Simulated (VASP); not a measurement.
# TlBi2: cell size against the level of theory

Aim: relax TlBi2 with several functionals and dispersion schemes, and compare the cells. The levels: LDA, PBEsol, r2SCAN, r2SCAN + rVV10, PBEsol + D3(BJ), SCAN and optB86b-vdW. LASPH is on for some levels and off for others; the table marks which. The start is a computed cell from the Materials Project.

Method: LDA; plane waves and PAW (Tl_d, Bi_d), in the first sound run; inputs show where later runs differ, in VASP 6.6.1.

This is a report of a sequence of runs, with most program output left out.

**1. The structure**

Before any relaxation, the start is as follows. Symmetry: P6/mmm, No. 191, hexagonal system. Conventional cell: a = 5.709 Å, b = 5.709 Å, c = 3.394 Å, α = 90.00°, β = 90.00°, γ = 120.00°. Tl has 2 Tl at 3.39 Å and 12 Bi at 3.71 Å nearest. Nearest to Bi lie 5 Bi at 3.30 to 3.39 Å and 6 Tl at 3.71 Å. Farther neighbours are not listed.

Coordinates:

```cif
data_structure
_symmetry_space_group_name_H-M 'P6/mmm'
_symmetry_Int_Tables_number 191
_cell_length_a 5.7087
_cell_length_b 5.7087
_cell_length_c 3.3938
_cell_angle_alpha 90.000
_cell_angle_beta 90.000
_cell_angle_gamma 120.000
_cell_volume 95.78
loop_
_atom_site_label
_atom_site_type_symbol
_atom_site_symmetry_multiplicity
_atom_site_Wyckoff_symbol
_atom_site_fract_x
_atom_site_fract_y
_atom_site_fract_z
_atom_site_occupancy
Tl1 Tl 1 a 0.00000 0.00000 0.00000 1
Bi1 Bi 2 d 0.66667 0.33333 0.50000 1
```

**2. Relaxation with LDA**

Properties are meant for the cell that this level of theory prefers, so cell and atoms are relaxed first (ISIF = 3) until forces and stress are small; EDIFFG sets the threshold. LDA, the lowest rung, knows the local density alone.

INCAR

```
SYSTEM = TlBi2
PREC = Accurate
ENCUT = 520
EDIFF = 1E-06
NELM = 100
ISMEAR = -1
SIGMA = 0.05
LREAL = .FALSE.
ALGO = Normal
GGA = CA
NBANDS = 27
LORBIT = 11
LWAVE = .FALSE.
LCHARG = .FALSE.
KPAR = 4
IBRION = 2
NSW = 60
ISIF = 3
EDIFFG = -0.01
```

POSCAR

```
TlBi2
1.0
    5.7086645028      0.0000000000      0.0000000000
   -2.8543322514      4.9438484811      0.0000000000
    0.0000000000      0.0000000000      3.3937555800
Tl Bi
1 2
Direct
    0.0000000000      0.0000000000      0.0000000000
    0.6666666700      0.3333333300      0.5000000000
    0.3333333300      0.6666666700      0.5000000000
```

KPOINTS

```
Automatic mesh
0
Gamma
5 5 7
0 0 0
```

Potentials, in the order of the species: Tl_d and Bi_d (PBE family, release 64).

Command:

```
$ mpirun -np 4 vasp_std
```

Wall time 48 s (4 MPI ranks of AMD EPYC 7R43, shared host); peak memory 0.76 GiB.

This run has no spin polarisation. Its electron count is odd, so without a moment it is a metal by construction. The k-mesh is coarse for a metal. The PAW data sets were made with PBE, though LDA sets exist; this is a small mismatch. The run keeps the 24 symmetry operations of its start, so it cannot find a distortion of lower symmetry.

Step by step:

| step | energy less that of the first step (eV) | largest force (eV/Å) | pressure (GPa) | volume (Å³) |
| --- | --- | --- | --- | --- |
| 1 | 0.0000 | 0.0000 | -3.22 | 95.78 |
| 2 | -0.0757 | 0.0000 | 1.32 | 87.14 |
| 3 | -0.0820 | 0.0000 | 0.17 | 88.87 |
| 4 | -0.0846 | 0.0000 | 0.07 | 89.04 |
| 5 | -0.0846 | 0.0000 | 0.06 | 89.03 |
| 6 | -0.0846 | 0.0000 | 0.06 | 89.03 |
| 7 | -0.0846 | 0.0000 | -0.03 | 89.18 |

| conventional cell, symmetrised | before | after | change |
| --- | --- | --- | --- |
| a (Å) | 5.709 | 5.624 | -1.5 % |
| b (Å) | 5.709 | 5.624 | -1.5 % |
| c (Å) | 3.394 | 3.256 | -4.1 % |
| volume (Å³/atom) | 31.93 | 29.73 | -6.9 % |

The relaxed structure:

```xyz
3
Lattice="5.6239 0.0000 0.0000 -2.8120 4.8705 0.0000 0.0000 0.0000 3.2558" Properties=species:S:1:pos:R:3 pbc="T T T"
Tl    0.0000    0.0000    0.0000
Bi    2.8120    1.6235    1.6279
Bi    0.0000    3.2470    1.6279
```

Numbers from this step:

| Property | Result |
| --- | --- |
| electrons | 43 |
| bands | 27 |
| irreducible k-points | 20 |
| symmetry operations | 24 |
| free energy (TOTEN) | -12.28 eV |
| energy at zero smearing | -12.28 eV |
| Fermi energy | 7.253 eV |
| pressure | -0.03338 GPa |
| metallic | yes |
| SCF cycles over all ionic steps | 49 |

It ends with forces that vanish by symmetry and a pressure of -0.03 GPa. The conventional cell has a = 5.624 and c = 3.256 Å.

**3. Relaxation with PBEsol**

This step: PBEsol; plane waves and PAW (Tl_d, Bi_d) (VASP 6.6.1).

PBEsol restores the gradient expansion of exchange and is tuned for the cells of solids.

Changes to INCAR since step 2:

```diff
@@ -9,3 +9,3 @@
 ALGO = Normal
-GGA = CA
+GGA = PS
 NBANDS = 27
```

POSCAR is that of step 2.

KPOINTS is that of step 2.

Command:

```
$ mpirun -np 4 vasp_std
```

Wall time 57 s (4 MPI ranks); peak memory 0.86 GiB.

The PAW data sets were made with PBE, which is usual practice but a small mismatch for other functionals.

The steps of the relaxation:

| step | energy less that of the first step (eV) | largest force (eV/Å) | pressure (GPa) | volume (Å³) |
| --- | --- | --- | --- | --- |
| 1 | 0.0000 | 0.0000 | -1.99 | 95.78 |
| 2 | -0.0367 | 0.0000 | 0.64 | 90.37 |
| 3 | -0.0378 | 0.0000 | 0.20 | 91.11 |
| 4 | -0.0396 | 0.0000 | 0.05 | 91.39 |
| 5 | -0.0396 | 0.0000 | 0.05 | 91.38 |
| 6 | -0.0396 | 0.0000 | 0.05 | 91.37 |
| 7 | -0.0396 | 0.0000 | -0.01 | 91.50 |

| conventional cell, symmetrised | before | after | change |
| --- | --- | --- | --- |
| a (Å) | 5.709 | 5.670 | -0.7 % |
| b (Å) | 5.709 | 5.670 | -0.7 % |
| c (Å) | 3.394 | 3.287 | -3.2 % |
| volume (Å³/atom) | 31.93 | 30.50 | -4.5 % |

Final coordinates:

```
Tl Bi
1.0
     5.66972    0.00000    0.00000
    -2.83486    4.91012    0.00000
     0.00000    0.00000    3.28670
Tl Bi
1 2
Direct
  0.00000 0.00000 0.00000
  0.66667 0.33333 0.50000
  0.33333 0.66667 0.50000
```

Numbers from this step:

```
free energy (TOTEN)             : -11.39 eV
energy at zero smearing         : -11.39 eV
Fermi energy                    : 7.104 eV
pressure                        : -0.006628 GPa
SCF cycles over all ionic steps : 47
```

It ends at 30.50 Å³/atom, -4.5 % from the start, with -0.01 GPa left. The conventional cell has a = 5.670 and c = 3.287 Å.

**4. Relaxation with r2SCAN**

This step: r2SCAN; plane waves and PAW (Tl_d, Bi_d) (VASP 6.6.1).

r2SCAN adds the kinetic-energy density, costs more than a GGA and is run with LASPH.

Changes to INCAR since step 3:

```diff
@@ -9,3 +9,4 @@
 ALGO = Normal
-GGA = PS
+METAGGA = R2SCAN
+LASPH = .TRUE.
 NBANDS = 27
```

POSCAR is that of step 3.

KPOINTS is that of step 3.

Command:

```
$ mpirun -np 4 vasp_std
```

The job ended after 3.1 min (4 MPI ranks; peak memory 0.89 GiB).

The steps of the relaxation:

```
step  energy less that of the first step (eV)  largest force (eV/Å)  pressure (GPa)  volume (Å³)
   1                                   0.0000                0.0000            0.04        95.78
   2                                  -0.0134                0.0000           -0.08        95.87
   3                                  -0.0139                0.0000           -0.08        95.89
   4                                  -0.0139                0.0000           -0.09        95.89
   5                                  -0.0139                0.0000            0.02        95.63
```

| conventional cell, symmetrised | before | after | change |
| --- | --- | --- | --- |
| a (Å) | 5.709 | 5.759 | +0.9 % |
| b (Å) | 5.709 | 5.759 | +0.9 % |
| c (Å) | 3.394 | 3.329 | -1.9 % |
| volume (Å³/atom) | 31.93 | 31.88 | -0.2 % |

The relaxed structure:

```
Tl Bi
1.0
     5.75932    0.00000    0.00000
    -2.87966    4.98772    0.00000
     0.00000    0.00000    3.32888
Tl Bi
1 2
Direct
  0.00000 0.00000 0.00000
  0.66667 0.33333 0.50000
  0.33333 0.66667 0.50000
```

It ends at 31.88 Å³/atom, -0.2 % from the start, with 0.02 GPa left. The conventional cell has a = 5.759 and c = 3.329 Å.

**5. Relaxation with r2SCAN + rVV10**

This step: r2SCAN with rVV10; plane waves and PAW (Tl_d, Bi_d) (VASP 6.6.1).

LUSE_VDW switches on a nonlocal correlation term for dispersion.

Changes to INCAR since step 4:

```diff
@@ -10,2 +10,6 @@
 METAGGA = R2SCAN
+LUSE_VDW = .TRUE.
+IVDW_NL = 2
+BPARAM = 11.95
+CPARAM = 0.0093
 LASPH = .TRUE.
```

POSCAR is that of step 4.

KPOINTS is that of step 4.

Command:

```
$ mpirun -np 4 vasp_std
```

Wall time 6.5 min (4 MPI ranks); peak memory 1.6 GiB; 26 min of CPU time.

Relaxation path:

```
step  energy less that of the first step (eV)  largest force (eV/Å)  pressure (GPa)  volume (Å³)
   1                                   0.0000                0.0000           -0.85        95.78
   2                                  -0.0190                0.0000            0.23        93.43
   3                                  -0.0190                0.0000            0.24        93.35
   4                                  -0.0197                0.0000           -0.03        93.91
   5                                  -0.0198                0.0000            0.00        93.82
```

| conventional cell, symmetrised | before | after | change |
| --- | --- | --- | --- |
| a (Å) | 5.709 | 5.723 | +0.2 % |
| b (Å) | 5.709 | 5.723 | +0.2 % |
| c (Å) | 3.394 | 3.308 | -2.5 % |
| volume (Å³/atom) | 31.93 | 31.27 | -2.0 % |

The relaxed structure:

```
Tl Bi
1.0
     5.72251    0.00000    0.00000
    -2.86126    4.95584    0.00000
     0.00000    0.00000    3.30814
Tl Bi
1 2
Direct
  0.00000 0.00000 0.00000
  0.66667 0.33333 0.50000
  0.33333 0.66667 0.50000
```

It ends at 31.27 Å³/atom, -2.0 % from the start, with 0.00 GPa left. The conventional cell has a = 5.723 and c = 3.308 Å. Against plain r2SCAN, the dispersion term moves a by -0.6 % and c by -0.6 %.

**6. Relaxation with PBEsol + D3(BJ)**

This step: PBEsol with D3(BJ); plane waves and PAW (Tl_d, Bi_d) (VASP 6.6.1).

A dispersion term adds the long-range attraction that semilocal functionals lack. D3 with Becke-Johnson damping keeps a finite attraction at short range.

Changes to INCAR since step 5:

```diff
@@ -9,8 +9,4 @@
 ALGO = Normal
-METAGGA = R2SCAN
-LUSE_VDW = .TRUE.
-IVDW_NL = 2
-BPARAM = 11.95
-CPARAM = 0.0093
-LASPH = .TRUE.
+GGA = PS
+IVDW = 12
 NBANDS = 27
```

POSCAR is that of step 5.

KPOINTS is that of step 5.

Command:

```
$ mpirun -np 4 vasp_std
```

Wall time 61 s (4 MPI ranks); peak memory 0.92 GiB.

After so large a change of volume the plane waves of the start cell no longer fit, so the final stress carries a basis-set error. Dispersion corrections of this kind ignore metallic screening and tend to overbind metals.

It ends at 28.97 Å³/atom, -9.3 % from the start, with 0.01 GPa left. The conventional cell has a = 5.573 and c = 3.232 Å. Against plain PBEsol, the dispersion term moves a by -1.7 % and c by -1.7 %.

**7. Relaxation with SCAN**

This step: SCAN; plane waves and PAW (Tl_d, Bi_d) (VASP 6.6.1).

SCAN adds the kinetic-energy density; it is numerically more delicate than r2SCAN.

Changes to INCAR since step 6:

```diff
@@ -9,4 +9,4 @@
 ALGO = Normal
-GGA = PS
-IVDW = 12
+METAGGA = SCAN
+LASPH = .TRUE.
 NBANDS = 27
```

POSCAR is that of step 6.

KPOINTS is that of step 6.

Command:

```
$ mpirun -np 4 vasp_std
```

Wall time 4.7 min (4 MPI ranks); peak memory 0.92 GiB; 19 min of CPU time.

It ends at 31.24 Å³/atom, -2.2 % from the start, with 0.00 GPa left. The conventional cell has a = 5.721 and c = 3.307 Å.

**8. Relaxation with optB86b-vdW**

This step: optB86b-vdW; plane waves and PAW (Tl_d, Bi_d) (VASP 6.6.1).

optB86b-vdW pairs nonlocal correlation with a less repulsive exchange of B86b form.

Changes to INCAR since step 7:

```diff
@@ -9,3 +9,7 @@
 ALGO = Normal
-METAGGA = SCAN
+GGA = MK
+AGGAC = 0
+LUSE_VDW = .TRUE.
+PARAM1 = 0.1234
+PARAM2 = 1
 LASPH = .TRUE.
```

POSCAR is that of step 7.

KPOINTS is that of step 7.

Command:

```
$ mpirun -np 4 vasp_std
```

Run time: 3.5 min. Hardware: 4 MPI ranks; peak memory 1.9 GiB; 14 min of CPU time.

It ends at 31.35 Å³/atom, -1.8 % from the start, with 0.01 GPa left. The conventional cell has a = 5.720 and c = 3.319 Å.

**9. The cells as a table**

This step: relaxed cells at several levels; plane waves and PAW (VASP 6.6.1).

No new run; the numbers come from the runs before.

Lengths are those of the conventional cell; cost is the wall time of each run, as given at its step, times its ranks, without the set-up around it; LASPH differs between rows, which moves results and costs too. Results by level, by row:

```csv
level,volume (Å³/atom),change from the start (%),a (Å),c (Å),cost (core minutes),LASPH
LDA,29.73,-6.9,5.624,3.256,3.2,off
PBEsol,30.5,-4.5,5.67,3.287,3.8,off
r2SCAN,31.88,-0.2,5.759,3.329,12.5,on
r2SCAN + rVV10,31.27,-2,5.723,3.308,25.9,on
PBEsol + D3(BJ),28.97,-9.3,5.573,3.232,4.07,off
SCAN,31.24,-2.2,5.721,3.307,18.9,on
optB86b-vdW,31.35,-1.8,5.72,3.319,13.9,on
```

**10. What came out**

```json
{"volume, LDA": "29.73 Å³/atom", "volume, PBEsol": "30.50 Å³/atom", "volume, r2SCAN": "31.88 Å³/atom", "volume, r2SCAN + rVV10": "31.27 Å³/atom", "volume, PBEsol + D3(BJ)": "28.97 Å³/atom", "volume, SCAN": "31.24 Å³/atom", "volume, optB86b-vdW": "31.35 Å³/atom"}
```

What this shows: For TlBi2 the levels give volumes between 28.97 Å³/atom (PBEsol + D3(BJ)) and 31.88 Å³/atom (r2SCAN), a spread of 10.0 %, while the cost of the finished runs spans a factor of 8.1. The costs hold the number of ionic steps as well as the price of the functional. Adding rVV10 to r2SCAN changes the volume by -1.9 % (a by -0.6 % and c by -0.6 %). Adding D3(BJ) to PBEsol changes the volume by -5.0 % (a by -1.7 % and c by -1.7 %). Pairwise corrections of the D and TS kind ignore the screening in a metal, so they may overbind here. Within 0.02 Å all end in space group P6/mmm; the runs can't lower the symmetry of the start. The k-sampling is coarse for a metal, so the Fermi level, pressures and the shape of the cell carry errors. Spin-orbit coupling is left out. LASPH is on for some levels and off for others, so differences between them are not the functional's alone. Each is a single relaxation on the plane waves of the start cell, so larger changes of volume carry a basis-set error that was not tested here. Zero-point and thermal expansion are not included.

[Lines on the potential files, build, host, timing and source positions are cut from VASP's logs without a mark.]

[Logs are printed without paths, hosts, clocks, repeated set-up lines and the standing remarks that a program may print on its own settings, such as how far it seeks lower states.]

[Hosts, paths, dates, database ids (printed as entryN), source tags and the programs' standing remarks are cut or masked in the printed files.]

[A measured line is paired with the nearest computed mode of its activity, which favours agreement.]

[In band tables of VASP the shares of atoms and orbitals are scaled to a sum of 1 inside the atoms' spheres.]
